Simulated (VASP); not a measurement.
# LaBi (Fm-3m) in VASP: vibrations by perturbation theory with PBEsol

Aim: the vibrations by perturbation theory of LaBi with PBEsol.

Everything below comes from runs of VASP 6.6.1. Logs are shortened: lines on timing, memory, paths and dates and some standing lists are left out, and cuts for length are marked.

## 1. The cell of the first run

It takes space group Fm-3m (No. 225, cubic). The conventional cell has a = 6.556 Å, b = 6.556 Å, c = 6.556 Å, α = 90.00°, β = 90.00°, γ = 90.00°. Within 4.3 Å of La (site symmetry m-3m) lie 6 Bi at 3.28 Å. Within 4.3 Å of Bi (site symmetry m-3m) lie 6 La at 3.28 Å.

## 2. Vibrations by perturbation theory, PBEsol

File INCAR:

```
  PREC = Accurate
  ENCUT = 520
  EDIFF = 1E-8
  ISMEAR = -1
  SIGMA = 0.15
  LREAL = False
  LASPH = True
  NELM = 100
  ALGO = Normal
  ISIF = 2
  LWAVE = False
  LCHARG = False
  GGA = PS
  IBRION = 8
  NSW = 1
```

File KPOINTS:

```
regular mesh
0
Gamma
  12 12 12
```

File POSCAR:

```
LaBi
1.0
    0.0000000000      3.2780340480      3.2780340480
    3.2780340480      0.0000000000      3.2780340480
    3.2780340480      3.2780340480      0.0000000000
La Bi
1 1
Direct
    0.0000000000      0.0000000000      0.0000000000
    0.5000000000      0.5000000000      0.5000000000
```

Potentials or basis: VASP PAW PBE potentials, release 64 (La, Bi_d).

The run is started by

```console
$ cat potpaw_PBE.64/La/POTCAR potpaw_PBE.64/Bi_d/POTCAR > POTCAR
$ mpirun -np 1 vasp_std > vasp.out
```

OUTCAR:

```text
PREC = Accurate
   ENCUT = 520
   EDIFF = 1E-8
   ISMEAR = -1
   LREAL = False
   LASPH = True
   NELM = 100
   ISIF = 2
   GGA = PS
   IBRION = 8
   NSW = 1

 ion  position               nearest neighbor table
   1  0.000  0.000  0.000-   2 3.28   2 3.28   2 3.28   2 3.28   2 3.28   2 3.28
   2  0.500  0.500  0.500-   1 3.28   1 3.28   1 3.28   1 3.28   1 3.28   1 3.28

  LATTYP: Found a face centered cubic cell.
 ALAT       =     6.5560680960

  Lattice vectors:

 A1 = (   0.0000000000,   3.2780340480,   3.2780340480)
 A2 = (   3.2780340480,   0.0000000000,   3.2780340480)
 A3 = (   3.2780340480,   3.2780340480,   0.0000000000)

Analysis of symmetry for initial positions (statically):
=====================================================================
 Subroutine PRICEL returns:
 Original cell was already a primitive cell.

 Routine SETGRP: Setting up the symmetry group for a
 face centered cubic supercell.

 Subroutine GETGRP returns: Found 48 space group operations
 (whereof 48 operations were pure point group operations)
 out of a pool of 48 trial point group operations.

The static configuration has the point symmetry O_h .

Analysis of symmetry for dynamics (positions and initial velocities):
=====================================================================
 Subroutine PRICEL returns:
 Original cell was already a primitive cell.

 Routine SETGRP: Setting up the symmetry group for a
 face centered cubic supercell.

 Subroutine GETGRP returns: Found 48 space group operations
 (whereof 48 operations were pure point group operations)
 out of a pool of 48 trial point group operations.

The dynamic configuration has the point symmetry O_h .

 Subroutine INISYM returns: Found 48 space group operations
 (whereof 48 operations are pure point group operations),
 and found     1 'primitive' translations

----------------------------------------------------------------------------------------

                                     Primitive cell

  volume of cell :      70.4483

  direct lattice vectors                    reciprocal lattice vectors
     0.000000000  3.278034048  3.278034048    -0.152530447  0.152530447  0.152530447
     3.278034048  0.000000000  3.278034048     0.152530447 -0.152530447  0.152530447
     3.278034048  3.278034048  0.000000000     0.152530447  0.152530447 -0.152530447

  length of vectors
     4.635840209  4.635840209  4.635840209     0.264190485  0.264190485  0.264190485

  position of ions in fractional coordinates (direct lattice)
     0.000000000  0.000000000  0.000000000
     0.500000000  0.500000000  0.500000000

  ion indices of the primitive-cell ions
   primitive index   ion index
                 1           1
                 2           2

----------------------------------------------------------------------------------------

 KPOINTS: regular mesh

Automatic generation of k-mesh.
 Grid dimensions read from file:
 generate k-points for:   12   12   12

 Generating k-lattice:

  Cartesian coordinates                     Fractional coordinates (reciprocal lattice)
    -0.012710871  0.012710871  0.012710871     0.083333333  0.000000000  0.000000000
     0.012710871 -0.012710871  0.012710871     0.000000000  0.083333333  0.000000000
     0.012710871  0.012710871 -0.012710871     0.000000000  0.000000000  0.083333333

  Length of vectors
     0.022015874  0.022015874  0.022015874

  Shift w.r.t. Gamma in fractional coordinates (k-lattice)
     0.000000000  0.000000000  0.000000000
[... 67 lines left out ...]
   EFERMI_NEDOS =   21; number of points for ismear=-14 and -15
   IALGO  =     38    algorithm
   IMIX   =      4    mixing-type and parameters
     AMIX     =   0.40;   BMIX     =  1.00
     AMIX_MAG =   1.60;   BMIX_MAG =  1.00
  volume/ion in A,a.u.               =      35.22       237.70
  Fermi-wavevector in a.u.,A,eV,Ry     =   1.174291  2.219089 18.761889  1.378960
  Thomas-Fermi vector in A             =   2.310691
   LORBIT       =      0    0 simple, 1 ext, 2 COOP (PROOUT), +10 PAW based schemes
   GGA     = PS    functional components
   LHFCALC =     F    Hartree Fock is set to
   AEXX    =    0.0000 exact exchange contribution
   IVDW    =     0    specifies the selected vdW correction
   LEPSILON=     F    determine dielectric tensor
   LRPA    =     F    only Hartree local field effects (RPA)
 non-spin polarized calculation
  energy-cutoff  :      520.00
  volume of cell :       70.45
 maximum number of plane-waves:      1924
   NGX = 17   NGY = 17   NGZ = 17

--------------------------------------- Ionic step        1  -------------------------------------------

 number of electron      25.9999995 magnetization

 Free energy of the ion-electron system (eV)
  ---------------------------------------------------
  ext. energy  EPLUGINS =         0.00000000
  ---------------------------------------------------
  free energy    TOTEN  =       -11.79225754 eV

  energy without entropy =      -11.75845738  energy(sigma->0) =      -11.77535746

 E-fermi :   6.9026     XC(G=0):  -9.7426

 val. band max:        6.8540471713   @ k =   0.0833   0.0000   0.0000
 cond. band min:       6.9292348367   @ k =   0.0833   0.0833   0.0000
 fundamental gap:      0.0751876654
 Fermi energy:         6.9026432100

 k-point     1 :       0.0000    0.0000    0.0000
  band No.  band energies     occupation
      1     -25.8220      2.00000
      2     -14.7960      2.00000
      3     -14.7960      2.00000
      4     -14.7423      2.00000
      5     -14.7423      2.00000
      6     -14.7423      2.00000
[... 457 lines left out ...]
      4     -14.7406      2.00000
      5     -14.7364      2.00000
      6     -14.7347      2.00000
[... 9 lines left out ...]
     16       8.8120      0.00001
     17       9.0074      0.00000

 [... further k-points ...]
[... 5 lines left out ...]
  --------------------------------------------------------------------------------------
  -------------------------------------------------------------------------------------
  Total       -0.0435249     -0.0435249     -0.0435249      0.0000000     -0.0000000     -0.0000000
  in kB       -0.9898697     -0.9898697     -0.9898697      0.0000000     -0.0000000     -0.0000000
  external PRESSURE =      -0.9898697 kB  Pullay stress =       0.0000000 kB

 VOLUME and BASIS-vectors are now :
 -----------------------------------------------------------------------------
  energy-cutoff  :      520.00
  volume of cell :       70.45
      direct lattice vectors                 reciprocal lattice vectors
     0.000000000  3.278034048  3.278034048    -0.152530447  0.152530447  0.152530447
     3.278034048  0.000000000  3.278034048     0.152530447 -0.152530447  0.152530447
     3.278034048  3.278034048  0.000000000     0.152530447  0.152530447 -0.152530447

 POSITION                                       TOTAL-FORCE (eV/Angst)
 -----------------------------------------------------------------------------------
      0.00000      0.00000      0.00000         0.000000     -0.000000     -0.000000
      3.27803      3.27803      3.27803        -0.000000      0.000000      0.000000
 -----------------------------------------------------------------------------------
    total drift:                                0.000000      0.000000      0.000000

  FREE ENERGIE OF THE ION-ELECTRON SYSTEM (eV)
  ---------------------------------------------------
  free  energy   TOTEN  =       -11.7922575362 eV

  energy  without entropy=      -11.7584573801  energy(sigma->0) =      -11.77535746

[... ionic steps 2 to 3 ...]

--------------------------------------- Ionic step        4  -------------------------------------------

------------------------ aborting loop because EDIFF is reached ----------------------------------------

[... ionic steps 5 to 6 ...]

--------------------------------------- Ionic step        7  -------------------------------------------

 Free energy of the ion-electron system (eV)
  ---------------------------------------------------
  ---------------------------------------------------
  free energy    TOTEN  =        -0.34009764 eV

  energy without entropy =       -0.34009764

------------------------ aborting loop because EDIFF is reached ----------------------------------------

 INTERNAL STRAIN TENSOR  FOR ION    2  DIRECTION 1   (eV/Angst):
 -----------------------------------------------------------------------------
     0.00597 -0.00000 -0.00000
     0.00000 -0.00291  0.00000
     0.00000  0.00000 -0.00291

 INTERNAL STRAIN TENSOR FOR ION    2 for displacements in x,y,z  (eV/Angst):
          X           Y           Z          XY          YZ          ZX
  --------------------------------------------------------------------------------
  x     0.00000     0.00000     0.00000     0.00000     0.00000     0.00000
  y     0.00000     0.00000     0.00000     0.00000     0.00000     0.00000
  z     0.00000     0.00000     0.00000     0.00000     0.00000     0.00000

 SECOND DERIVATIVES (NOT SYMMETRIZED)
 ------------------------------------
               1X          1Y          1Z          2X          2Y          2Z
  1X    -4.068214    0.000000    0.000000    4.068214    0.000000    0.000000
  1Y     0.000000   -4.068214    0.000000    0.000000    4.068214    0.000000
  1Z     0.000000    0.000000   -4.068214    0.000000    0.000000    4.068214
  2X     3.848142    0.000000    0.000000   -3.848142    0.000000    0.000000
  2Y     0.000000    3.848142    0.000000    0.000000   -3.848142    0.000000
  2Z     0.000000    0.000000    3.848142    0.000000    0.000000   -3.848142

 Eigenvectors and eigenvalues of the dynamical matrix
 ----------------------------------------------------

   1 f  =    3.414775 THz    21.455665 2PiTHz  113.904638 cm-1    14.122369 meV
             X         Y         Z           dx          dy          dz
      0.000000  0.000000  0.000000     0.000000    0.783546    0.000000
      3.278034  3.278034  3.278034     0.000000   -0.621334    0.000000
[... 21 lines left out ...]
   6 f/i=    0.046224 THz     0.290436 2PiTHz    1.541875 cm-1     0.191168 meV
             X         Y         Z           dx          dy          dz
      0.000000  0.000000  0.000000     0.000000    0.000000   -0.621334
      3.278034  3.278034  3.278034     0.000000    0.000000   -0.783546

--------------------------------------------------------------------------------------------------------

 ELASTIC MODULI CONTR FROM IONIC RELAXATION (kBar)
 Direction    XX          YY          ZZ          XY          YZ          ZX
 --------------------------------------------------------------------------------
 XX           0.0000      0.0000      0.0000      0.0000      0.0000      0.0000
 YY           0.0000      0.0000      0.0000      0.0000      0.0000      0.0000
 ZZ           0.0000      0.0000      0.0000      0.0000      0.0000      0.0000
 XY           0.0000      0.0000      0.0000      0.0000      0.0000      0.0000
 YZ           0.0000      0.0000      0.0000      0.0000      0.0000      0.0000
 ZX           0.0000      0.0000      0.0000      0.0000      0.0000      0.0000
 --------------------------------------------------------------------------------
```

It took 11 min on 1 thread of Intel Xeon Platinum 8488C (Sapphire Rapids), shared host; peak memory 0.62 GiB.

Results:

```yaml
Highest_phonon_frequency_at_Γ: 114 cm⁻¹
```

Phonon frequencies in cm⁻¹ (negative: imaginary):
| q point | frequencies |
| --- | --- |
| (0.000, 0.000, 0.000) | -2 -2 -2 114 114 114 |

Caveat: the PAW data sets were made with another functional, which shifts forces and pressure a little; spin-orbit coupling is left out, which moves the levels of the heavy elements.
